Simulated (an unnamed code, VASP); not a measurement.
# Cross-check of TaC between VASP and the unnamed code

Wanted: the spread between two codes on one cell, functional and k mesh. The cell is taken from a series of runs on this material, whose earlier steps may have relaxed, scaled, displaced or heated it; both programs get it as it stands.

Calculated with the unnamed code; plane waves, with VASP 6.6.1 beside it; LDA.

### 1. The structure

The structure is orthorhombic, space group Immm (No. 71). The conventional cell has a = 2.996 Å, b = 3.177 Å, c = 4.427 Å, α = 90.00°, β = 90.00°, γ = 90.00°. Nearest to C lie 6 Ta at 2.18 to 2.21 Å. Nearest to Ta lie 6 C at 2.18 to 2.21 Å. Farther neighbours are not listed.

Coordinates:

```cif
data_structure
_symmetry_space_group_name_H-M 'P 1'
_symmetry_Int_Tables_number 1
_cell_length_a 3.1090
_cell_length_b 3.1090
_cell_length_c 2.9962
_cell_angle_alpha 61.193
_cell_angle_beta 61.193
_cell_angle_gamma 61.446
_cell_volume 21.07
loop_
_atom_site_label
_atom_site_type_symbol
_atom_site_fract_x
_atom_site_fract_y
_atom_site_fract_z
_atom_site_occupancy
C1 C 0.50000 0.50000 0.50000 1
Ta2 Ta 0.00000 0.00000 0.00000 1
```

### 2. The unnamed code: zone-centre phonons, LDA

The unnamed code runs on its PAW soft_1 files.

Second derivatives magnify differences that forces hide, and they need a tight electronic threshold.

Input file input.yaml:

```yaml
crystal:
  lattice:
    - [-0.0638187938, 2.1824278001, 2.213292804]
    - [2.1824278001, -0.0638187938, 2.213292804]
    - [2.1186090063, 2.1186090063, 0.0]
  atoms:
    - { symbol: C, position: [0.5, 0.5, 0.5] }
    - { symbol: Ta, position: [0.0, 0.0, 0.0] }
kpoints:
  mp_grid: { grid: [16, 16, 16] }
hamiltonian:
  xc: lda
  pseudopotentials: { kind: paw, paw: { folder: soft_1 }, xc_functional: pbe }
scf:
  occupations: { method: methfessel_paxton, width: 0.2 }
output:
  eigenvalues: true
phonons:
  method: dfpt
```

The run is started by

```
$ dft run input.yaml --threads 4 --pin off --max-ram 10240MiB --backend cpu --events-out ev --progress --plain --runs-dir out
```

Numbers of over 12 decimals in the logs are rounded to 6 here.

The log of the run:

```text
zone centre: on kpoints.mp_grid the ground state, and the responses unless they are solved on pairs of k-points, stand on 1098 of the mesh's 4096 k-points, reduced under 4 symmetry operations, with k and −k counted as one. Each operation leaves every solved displacement unchanged or reverses it
Engine: dft, aarch64-unknown-linux-gnu
Pseudopotentials: kind: paw
Pseudopotential: C, paw, valence charge 4, recommended cutoff 420 eV (normal), soft_1/C.paw
Pseudopotential: Ta, paw, valence charge 13, recommended cutoff 420 eV (normal), soft_1/Ta.paw
Functional definition: SPW92
  exchange = slater_x
  correlation = pw_c
Crystal: 2 atoms, lattice volume = 21.066 Å³
Basis set: ecut = 420 eV, 403 PW (Γ), exchange–correlation on 48×48×48 points (8 copies of the dense FFT grid, shifted against one another)
Bands: 13, of which v1, the nominal top of the filled ones, is band 9 counted from 1 (8 counted from 0)
Symmetry: 8 space group operations
k-points: 1098 of 4096 (irreducible under 4 space group operations)
Non-local potential: C, projectors of the file, l = 0: 2, l = 1: 2, l = 2: 1
Non-local potential: Ta, projectors of the file, l = 0: 3, l = 1: 2, l = 2: 2, l = 3: 1
PAW form: soft (Blöchl's): semilocal exchange-correlation on the pseudo side does not see the compensation charge
PAW frozen core: C, regenerated for the run's functional, and the local potential with it (the file was generated under x = pbe(κ = 0.804, μ = 0.219515), c = pbe(β = 0.066725))
PAW frozen core: Ta, regenerated for the run's functional, and the local potential with it (the file was generated under x = pbe(κ = 0.804, μ = 0.219515), c = pbe(β = 0.066725))
PAW one-centre angular grid: C, 110 points (default); XC on 64 Gauss nodes
PAW one-centre angular grid: Ta, 590 points (default); XC on 64 Gauss nodes
Initial density: superposition of atomic densities (chi_scale 0.1, normalization cell, long waves kept (reshape's long-wave potential 0.00 eV rms))
Initial wavefunctions: pseudopotential atomic-orbital guess
Functional: x = slater, c = lda
SCF iter   1: F=—  HF=-9928.602661 eV  |F-HF|=—  |Δ(HF+E_count)|=         —  Δρ=1.12e-1  dr2=3.58e0  ethr=3.10e-3  ⟨swp⟩=5.0  Hψ=69986  notcnv=0
preconditioner: auto → none  [metal: Δε(μ)=0.018 eV  Ē_g=11.386 eV  σ=0.200 eV  W_gap=0.08  n_scr=8 (ndim 8)  ℏωp=24.3 eV  f_vac=0.000  D(μ)=0.58/eV (n_scr^D=0)  sad-step TF]
SCF iter   2: F=—  HF=-9928.119499 eV  |F-HF|=—  |Δ(HF+E_count)|=   4.83e-1  S|Δr|=    0.00e0  Δρ=7.61e-2  dr2=1.69e0  ethr=3.10e-3  ⟨swp⟩=5.0  Hψ=109524  notcnv=0
automatic band count: the SCF goes on with 17 bands, as 13 were too few: they end inside the smearing window of the response
SCF iter   3: F=—  HF=-9927.669328 eV  |F-HF|=—  |Δ(HF+E_count)|=   4.50e-1  S|Δr|=    0.00e0  Δρ=4.08e-3  dr2=1.38e-3  ethr=3.10e-3  ⟨swp⟩=2.0  Hψ=33504  notcnv=0  defer=3159
SCF iter   4: F=—  HF=-9927.669905 eV  |F-HF|=—  |Δ(HF+E_count)|=   5.77e-4  S|Δr|=    0.00e0  Δρ=8.03e-4  dr2=9.34e-5  ethr=8.10e-6  ⟨swp⟩=2.0  Hψ=24935  notcnv=0  defer=3158
SCF iter   5: F=—  HF=-9927.669925 eV  |F-HF|=—  |Δ(HF+E_count)|=   2.02e-5  S|Δr|=    0.00e0  Δρ=8.18e-5  dr2=3.43e-7  ethr=5.50e-7  ⟨swp⟩=2.5  Hψ=24015  notcnv=0  defer=3158
SCF iter   6: F=—  HF=-9927.669926 eV  |F-HF|=—  |Δ(HF+E_count)|=   3.79e-7  S|Δr|=    0.00e0  Δρ=5.28e-6  dr2=1.93e-9  ethr=2.02e-9  ⟨swp⟩=2.3  Hψ=24681  notcnv=0  defer=3158
SCF iter   7: F=—  HF=-9927.669926 eV  |F-HF|=—  |Δ(HF+E_count)|=  5.69e-10  S|Δr|=    0.00e0  Δρ=5.52e-7  dr2=3.76e-11  ethr=1.13e-11  ⟨swp⟩=2.8  Hψ=25384  notcnv=0  defer=3158
SCF iter   8: F=-9927.669926 eV  HF=-9927.669926 eV  |F-HF|=1.82e-12  |Δ(HF+E_count)|=  3.64e-12  S|Δr|=    0.00e0  Δρ=6.76e-8  dr2=5.50e-13  ethr=1.00e-12  ⟨swp⟩=10.0  Hψ=84772  notcnv=0
SCF 1 converged in 8 iterations: F = -9927.669926 eV  dr2 = 5.50e-13
  greatest PAW one-centre occupation: 0.999 electrons in one spin orbital (limit 2), on the Ta atom at site 1 (counted from 0), in its partial waves of l = 0
DFPT response loops at Γ: preconditioner auto → Kerker (q_TF=auto, 2.633 Å⁻¹) (partly filled bands, converged f_vac=0.000); β = 1.00, the filter's whole step (`scf.mixing.beta` (0.50) is not read by the response loops under this deck's `scf.mixing.preconditioner`; to damp them name `kerker` or `kerker_dos`, under which they read `scf.mixing.beta`, and type it under 1.00, their step now; both keys bind the ground state too); Broyden in place of MSR1
SCF converged after 8 iterations
Stability not checked: this state was not tested for a lower state beside it, because cold or Methfessel-Paxton smearing, or corrected tetrahedra, fill the levels in a way that the test cannot read (fill_not_monotonic; see scf.lower_state_search)
Free energy (F): -9927.669926 eV
Harris-Foulkes:  -9927.669926 eV  (|F-HF|=1.82e-12)
Internal energy: -9927.671511 eV  (E = F + TS)
E sigma→0 (E₀):  -9927.670322 eV
Entropy (-TS):   0.001585 eV (0.792 meV/atom)
Fermi energy:    20.601695 eV
Step filling:    the computed levels leave a gap of 0.0000 eV = 0.0 smearing widths at the electron count; against every level under it full and every level over it empty, smearing changes F+E_penalty+E_count by +0.430 meV and its σ→0 estimate by +0.034 meV
--- Per-component energies (eV) ---
  E_band       = -53.738031
  E_kinetic    = 484.528749
  E_local      = -522.723768  (includes V_loc(G=0)·N_el)
  E_nonlocal   = 18.978420
  E_hartree    = 188.502015
  E_xc         = -367.833120
  E_vxc        = -295.187887  (∫ρ·V_xc dr)
  E_paw        = -8150.462089  (= ΣΔE_a)
  E_vpaw       = -116.337691  (= ΣTr[D̂ρ^β])
  E_aug_tail   = 0.000116  (compensation charges beyond the density's cutoff)
  E_ewald      = -1578.983661
  E_core_change = 0.321830  (= ΣΔE_core)
  E_smearing   = 0.001585  (= −TS)
  E_closure    = -0.000000  (closes the sum)
  Σ components = -9927.669926   (vs F -9927.669926, Δ=0.00e0)
--- Band table (eV; the first three rows and the last of 1098) ---
  k-point 0: bands = [... 5 lower, 18.7718, 18.9610, 19.7082, 19.9478, 20.0488, 20.4113, 21.2316, 21.4570, ... 4 higher]
  k-point 1: bands = [... 5 lower, 18.6214, 18.7310, 19.0685, 19.4701, 19.7102, 20.6517, 22.1662, 22.3211, ... 4 higher]
  k-point 2: bands = [... 5 lower, 17.7796, 17.7986, 18.1191, 19.5322, 19.8426, 21.0105, 23.5841, 23.7796, ... 4 higher]
  k-point 1097: bands = [... 5 lower, 15.7799, 15.9590, 18.6435, 19.3203, 23.4408, 24.9866, 24.9881, 27.8817, ... 4 higher]
--- Phonons (Γ-DFPT): 4 representative perturbations + reference, on 1098 of 4096 k-points (Σ response iterations 12) ---
  k mesh reduced under 4 symmetry operations, with k and −k counted as one. Each operation leaves every solved displacement unchanged or reverses it
  ASR residual: 4.596e-5 → 0.000e0 eV/Å²; symmetrization residual: 1.315e-6 eV/Å²
  ASR residual per site (eV/Å²): 3.50e-5 4.60e-5
  Γ frequencies (cm⁻¹): 0.00 0.00 0.00 556.72 606.96 615.05
  non-analytic LO–TO correction: not included (Born effective charges unavailable; polar crystals: no LO–TO splitting at Γ)
```

Run time: 35 s. Hardware: 4 threads of Arm Neoverse V1, shared host; peak memory 1.2 GiB.

[end of part 1 of 2]

[Lines on the potential files, build, host, timing and source positions are cut from VASP's logs without a mark.]

[Logs are printed without paths, hosts, clocks, repeated set-up lines and the standing remarks that a program may print on its own settings, such as how far it seeks lower states.]

[Hosts, paths, dates, database ids (printed as entryN), source tags and the programs' standing remarks are cut or masked in the printed files.]

[VASP runs that did not converge can be left out without a line of their own.]
